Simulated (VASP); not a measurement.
# CaP (P-62m) in VASP: single point with PBEsol

Aim: the single point of CaP with PBEsol.

All numbers are computed with VASP 6.6.1; they aren't measurements. Logs are shortened: lines on timing, memory, paths and dates and some standing lists are left out, and cuts for length are marked.

### 1 The crystal as given

Symmetry: P-62m, No. 189, hexagonal system. The conventional cell has a = 7.566 Å, b = 7.566 Å, c = 5.647 Å, α = 90.00°, β = 90.00°, γ = 120.00°. Ca (site symmetry m2m) is surrounded by 6 P at 2.92 to 2.96 Å. Around Ca (site symmetry m2m) lie 6 P at 2.86 to 2.89 Å. Around P (site symmetry 3) lie 1 P at 2.29 Å. P (site symmetry 3m) is surrounded by 1 P at 2.24 Å.

The cell comes from a database or a generator and needn't be the stable form of this composition.

### 2 Single point, PBEsol

Input file INCAR:

```
PREC = Accurate
ENCUT = 520
EDIFF = 1E-6
ISMEAR = -1
SIGMA = 0.03
LREAL = F
LASPH = T
NELM = 100
ALGO = Fast
ISIF = 2
LWAVE = F
LCHARG = T
GGA = PS
LELF = T
LVHAR = T
NBANDS = 57
```

Input file KPOINTS:

```
Automatic mesh
0
Gamma
  6 6 4
```

Input file POSCAR:

```
CaP
1.0
    7.5664301310      0.0000000000      0.0000000000
   -3.7832150655      6.5527207095      0.0000000000
    0.0000000000      0.0000000000      5.6471217960
Ca P
6 6
Direct
    0.0000000000      0.6433224652      0.5000000000
    0.3566775348      0.3566775348      0.5000000000
    0.6433224652      0.0000000000      0.5000000000
    0.0000000000      0.3089424403      0.0000000000
    0.6910575597      0.6910575597      0.0000000000
    0.3089424403      0.0000000000      0.0000000000
    0.6666666667      0.3333333333      0.2028778286
    0.6666666667      0.3333333333      0.7971221714
    0.3333333333      0.6666666667      0.7971221714
    0.3333333333      0.6666666667      0.2028778286
    0.0000000000      0.0000000000      0.6980129220
    0.0000000000      0.0000000000      0.3019870780
```

Potentials or basis: VASP PAW PBE potentials, release 64 (Ca_sv, P).

The run is started by

```bash
cat potpaw_PBE.64/Ca_sv/POTCAR potpaw_PBE.64/P/POTCAR > POTCAR
mpirun -np 1 vasp_std > vasp.out
```

OUTCAR:

```text
PREC = Accurate
   ENCUT = 520
   EDIFF = 1E-6
   ISMEAR = -1
   LREAL = F
   LASPH = T
   NELM = 100
   ISIF = 2
   GGA = PS

 ion  position               nearest neighbor table
   1  0.000  0.643  0.500-  11 2.92  12 2.92   9 2.96  10 2.96   7 2.96   8 2.96
   2  0.357  0.357  0.500-  11 2.92  12 2.92   7 2.96   8 2.96   9 2.96  10 2.96
   3  0.643  0.000  0.500-  11 2.92  12 2.92   7 2.96   8 2.96   9 2.96  10 2.96
   4  0.000  0.309  0.000-   7 2.86   8 2.86   9 2.86  10 2.86  11 2.89  12 2.89
   5  0.691  0.691  0.000-   9 2.86  10 2.86   7 2.86   8 2.86  11 2.89  12 2.89
   6  0.309  0.000  0.000-   9 2.86  10 2.86   7 2.86   8 2.86  11 2.89  12 2.89
   7  0.667  0.333  0.203-   8 2.29   4 2.86   6 2.86   5 2.86   3 2.96   1 2.96   2 2.96
   8  0.667  0.333  0.797-   7 2.29   4 2.86   6 2.86   5 2.86   3 2.96   1 2.96   2 2.96
   9  0.333  0.667  0.797-  10 2.29   6 2.86   4 2.86   5 2.86   1 2.96   3 2.96   2 2.96
  10  0.333  0.667  0.203-   9 2.29   6 2.86   4 2.86   5 2.86   1 2.96   3 2.96   2 2.96
  11  0.000  0.000  0.698-  12 2.24   6 2.89   4 2.89   5 2.89   3 2.92   2 2.92   1 2.92
  12  0.000  0.000  0.302-  11 2.24   6 2.89   4 2.89   5 2.89   3 2.92   2 2.92   1 2.92

  LATTYP: Found a hexagonal cell.
 ALAT       =     7.5664301310
 C/A-ratio  =     0.7463389866

  Lattice vectors:

 A1 = (   7.5664301310,   0.0000000000,   0.0000000000)
 A2 = (  -3.7832150655,   6.5527207095,   0.0000000000)
 A3 = (   0.0000000000,   0.0000000000,   5.6471217960)

Analysis of symmetry for initial positions (statically):
=====================================================================
 Subroutine PRICEL returns:
 Original cell was already a primitive cell.

 Routine SETGRP: Setting up the symmetry group for a
 hexagonal supercell.

 Subroutine GETGRP returns: Found 12 space group operations
 (whereof 12 operations were pure point group operations)
 out of a pool of 24 trial point group operations.

The static configuration has the point symmetry D_3h.

Analysis of symmetry for dynamics (positions and initial velocities):
=====================================================================
 Subroutine PRICEL returns:
 Original cell was already a primitive cell.

 Routine SETGRP: Setting up the symmetry group for a
 hexagonal supercell.

 Subroutine GETGRP returns: Found 12 space group operations
 (whereof 12 operations were pure point group operations)
 out of a pool of 24 trial point group operations.

The dynamic configuration has the point symmetry D_3h.

 Subroutine INISYM returns: Found 12 space group operations
 (whereof 12 operations are pure point group operations),
 and found     1 'primitive' translations

----------------------------------------------------------------------------------------

                                     Primitive cell

  volume of cell :     279.9883

  direct lattice vectors                    reciprocal lattice vectors
     7.566430131  0.000000000  0.000000000     0.132162722  0.076304183  0.000000000
    -3.783215065  6.552720709  0.000000000     0.000000000  0.152608366  0.000000000
     0.000000000  0.000000000  5.647121796     0.000000000  0.000000000  0.177081359

  length of vectors
     7.566430131  7.566430131  5.647121796     0.152608366  0.152608366  0.177081359

  position of ions in fractional coordinates (direct lattice)
     0.000000000  0.643322465  0.500000000
     0.356677535  0.356677535  0.500000000
     0.643322465  0.000000000  0.500000000
     0.000000000  0.308942440  0.000000000
     0.691057560  0.691057560  0.000000000
     0.308942440  0.000000000  0.000000000
     0.666666667  0.333333333  0.202877829
     0.666666667  0.333333333  0.797122171
     0.333333333  0.666666667  0.797122171
     0.333333333  0.666666667  0.202877829
     0.000000000  0.000000000  0.698012922
     0.000000000  0.000000000  0.301987078

  ion indices of the primitive-cell ions
   primitive index   ion index
                 1           1
                 2           2
                 3           3
                 4           4
                 5           5
                 6           6
                 7           7
                 8           8
                 9           9
                10          10
                11          11
                12          12

----------------------------------------------------------------------------------------

 KPOINTS: Automatic mesh

Automatic generation of k-mesh.
 Grid dimensions read from file:
 generate k-points for:    6    6    4

 Generating k-lattice:

  Cartesian coordinates                     Fractional coordinates (reciprocal lattice)
     0.022027120  0.012717364  0.000000000     0.166666667  0.000000000  0.000000000
     0.000000000  0.025434728  0.000000000     0.000000000  0.166666667  0.000000000
     0.000000000  0.000000000  0.044270340     0.000000000  0.000000000  0.250000000

  Length of vectors
     0.025434728  0.025434728  0.044270340

  Shift w.r.t. Gamma in fractional coordinates (k-lattice)
     0.000000000  0.000000000  0.000000000

 Subroutine IBZKPT returns following result:
 ===========================================

 Found     21 irreducible k-points:

 Following reciprocal coordinates:
            Coordinates               Weight
  0.000000  0.000000  0.000000      1.000000
  0.166667  0.000000  0.000000      6.000000
  0.333333  0.000000  0.000000      6.000000
  0.500000  0.000000  0.000000      3.000000
  0.166667  0.166667  0.000000      6.000000
  0.333333  0.166667  0.000000     12.000000
[... 13 lines left out ...]
  0.333333  0.166667  0.500000     12.000000
  0.333333  0.333333  0.500000      2.000000
   k-points           NKPTS =     21   k-points in BZ     NKDIM =     21   number of bands    NBANDS=     57
   number of dos      NEDOS =    301   number of ions     NIONS =     12
   total plane-waves  NPLWV = 131712
   dimension x,y,z NGX =    56 NGY =   56 NGZ =   42
   dimension x,y,z NGXF=   112 NGYF=  112 NGZF=   84
   ions per type =               6   6
   NGX,Y,Z   is equivalent  to a cutoff of  12.30, 12.30, 12.36 a.u.
   NGXF,Y,Z  is equivalent  to a cutoff of  24.61, 24.61, 24.73 a.u.
 SYSTEM =  unknown system
   PREC   = accura    normal or accurate (medium, high low for compatibility)
   ISTART =      0    job   : 0-new  1-cont  2-samecut
   ICHARG =      2    charge: 1-file 2-atom 10-const
   ISPIN  =      1    spin polarized calculation?
   LNONCOLLINEAR =      F non collinear calculations
   LSORBIT =      F    spin-orbit coupling
   LASPH  =      T    aspherical Exc in radial PAW
   ENCUT  =  520.0 eV  38.22 Ry    6.18 a.u.  14.07 14.07 10.50*2*pi/ulx,y,z
   NELM   =    100;   NELMIN=  2; NELMDL= -5     # of ELM steps
   EDIFF  = 0.1E-05   stopping-criterion for ELM
   LREAL  =      F    real-space projection
   EDIFFG = 0.1E-04   stopping-criterion for IOM
   NSW    =      0    number of steps for IOM
   IBRION =     -1    ionic relax: 0-MD 1-quasi-New 2-CG
   NFREE  =      0    steps in history (QN), initial steepest desc. (CG)
   ISIF   =      2    stress and relaxation
   ISYM   =      2    0-nonsym 1-usesym 2-fastsym
   POTIM  = 0.5000    time-step for ionic-motion
   TEBEG  =    0.0;   TEEND  =   0.0 temperature during run
   PSTRESS=    0.0 pullay stress
   NELECT =      90.0000    total number of electrons
   NUPDOWN=      -1.0000    fix difference up-down
   EMIN   =  10.00;   EMAX   =-10.00  energy-range for DOS
   EFERMI =   0.00;   METHOD = LEGACY
   ISMEAR =    -1;   SIGMA  =   0.03  broadening in eV -4-tet -1-fermi 0-gaus
   EFERMI_NEDOS =   21; number of points for ismear=-14 and -15
   IALGO  =     68    algorithm
   IMIX   =      4    mixing-type and parameters
     AMIX     =   0.40;   BMIX     =  1.00
     AMIX_MAG =   1.60;   BMIX_MAG =  1.00
  volume/ion in A,a.u.               =      23.33       157.45
  Fermi-wavevector in a.u.,A,eV,Ry     =   1.121439  2.119213 17.111038  1.257626
  Thomas-Fermi vector in A             =   2.258093
   LORBIT       =      0    0 simple, 1 ext, 2 COOP (PROOUT), +10 PAW based schemes
   GGA     = PS    functional components
   LHFCALC =     F    Hartree Fock is set to
   AEXX    =    0.0000 exact exchange contribution
   IVDW    =     0    specifies the selected vdW correction
   LEPSILON=     F    determine dielectric tensor
   LRPA    =     F    only Hartree local field effects (RPA)
 non-spin polarized calculation
 RMM-DIIS sequential band-by-band and
  energy-cutoff  :      520.00
  volume of cell :      279.99
 maximum number of plane-waves:      7566
   NGX = 29   NGY = 29   NGZ = 21

 number of electron      89.9999998 magnetization

 Free energy of the ion-electron system (eV)
  ---------------------------------------------------
  ext. energy  EPLUGINS =         0.00000000
  ---------------------------------------------------
  free energy    TOTEN  =       -60.78653042 eV

  energy without entropy =      -60.78640861  energy(sigma->0) =      -60.78646951

 E-fermi :   4.4831     XC(G=0):  -9.4450

 val. band max:        4.3480010031   @ k =   0.0000   0.0000   0.0000
 cond. band min:       4.6252780654   @ k =   0.0000   0.0000   0.5000
 fundamental gap:      0.2772770623
 Fermi energy:         4.4830525697

 k-point     1 :       0.0000    0.0000    0.0000
  band No.  band energies     occupation
      1     -36.1414      2.00000
      2     -36.1374      2.00000
      3     -36.1374      2.00000
      4     -35.8731      2.00000
      5     -35.8693      2.00000
      6     -35.8693      2.00000
[... 1249 lines left out ...]
     56       7.7691      0.00000
     57       7.8141      0.00000

------------------------ aborting loop because EDIFF is reached ----------------------------------------

  FORCE on cell =-STRESS in cart. coord.  units (eV):
  Direction    XX          YY          ZZ          XY          YZ          ZX
  --------------------------------------------------------------------------------------
  -------------------------------------------------------------------------------------
  Total        0.2539826      0.2539826      0.1623241     -0.0000000     -0.0000000      0.0000000
  in kB        1.4533650      1.4533650      0.9288675     -0.0000000     -0.0000000      0.0000000
  external PRESSURE =       1.2785325 kB  Pullay stress =       0.0000000 kB

 VOLUME and BASIS-vectors are now :
 -----------------------------------------------------------------------------
  energy-cutoff  :      520.00
  volume of cell :      279.99
      direct lattice vectors                 reciprocal lattice vectors
     7.566430131  0.000000000  0.000000000     0.132162722  0.076304183  0.000000000
    -3.783215065  6.552720709  0.000000000     0.000000000  0.152608366  0.000000000
     0.000000000  0.000000000  5.647121796     0.000000000  0.000000000  0.177081359

 POSITION                                       TOTAL-FORCE (eV/Angst)
 -----------------------------------------------------------------------------------
     -2.43383      4.21551      2.82356         0.001232     -0.002134      0.000000
      1.34939      2.33721      2.82356         0.001232      0.002134      0.000000
      4.86765      0.00000      2.82356        -0.002464      0.000000      0.000000
     -1.16880      2.02441      0.00000         0.002064     -0.003575      0.000000
      2.61442      4.52831      0.00000         0.002064      0.003575      0.000000
      2.33759      0.00000      0.00000        -0.004128      0.000000      0.000000
      3.78322      2.18424      1.14568         0.000000      0.000000     -0.022054
      3.78322      2.18424      4.50145         0.000000      0.000000      0.022054
     -0.00000      4.36848      4.50145         0.000000      0.000000      0.022054
     -0.00000      4.36848      1.14568         0.000000      0.000000     -0.022054
      0.00000      0.00000      3.94176         0.000000      0.000000     -0.029006
      0.00000      0.00000      1.70536         0.000000      0.000000      0.029006
 -----------------------------------------------------------------------------------
    total drift:                                0.000000      0.000000      0.000000

  FREE ENERGIE OF THE ION-ELECTRON SYSTEM (eV)
  ---------------------------------------------------
  free  energy   TOTEN  =       -60.7865304222 eV

  energy  without entropy=      -60.7864086067  energy(sigma->0) =      -60.78646951
```

Wall time 19 min (1 thread of Intel Xeon Platinum 8488C (Sapphire Rapids), shared host); peak memory 0.49 GiB.

Results:

```
Free energy            : -60.7865 eV
Pressure               : 0.1 GPa
Largest force          : 0.029 eV/Å
Band gap on the k mesh : 0.28 eV, indirect (least direct gap 0.99 eV)
```

Forces on the atoms (eV/Å):
```
Ca   0.001 -0.002  0.000
Ca   0.001  0.002  0.000
Ca  -0.002  0.000  0.000
Ca   0.002 -0.004  0.000
Ca   0.002  0.004  0.000
Ca  -0.004  0.000  0.000
P    0.000  0.000 -0.022
P    0.000  0.000  0.022
P    0.000  0.000  0.022
P    0.000  0.000 -0.022
P    0.000  0.000 -0.029
P    0.000  0.000  0.029
```

Levels at points of the mesh, in eV from the valence-band top:
```tsv
k point	band 42	band 43	band 44	band 45	band 46	band 47	band 48	band 49
(0.00, 0.00, 0.00)	-1.27	-1.27	0.00	0.00	1.09	1.36	1.36	1.53
(0.50, 0.00, 0.00)	-0.93	-0.92	-0.74	-0.71	0.40	0.82	0.93	2.41
(0.00, 0.00, 0.50)	-1.45	-1.45	-1.12	-1.12	0.28	0.65	0.88	2.39
(0.50, 0.00, 0.50)	-1.39	-1.34	-1.27	-1.10	0.49	0.57	0.58	2.02
```

Caveat: the PAW data sets were made with another functional, which shifts forces and pressure a little. A k mesh can miss the band edges.
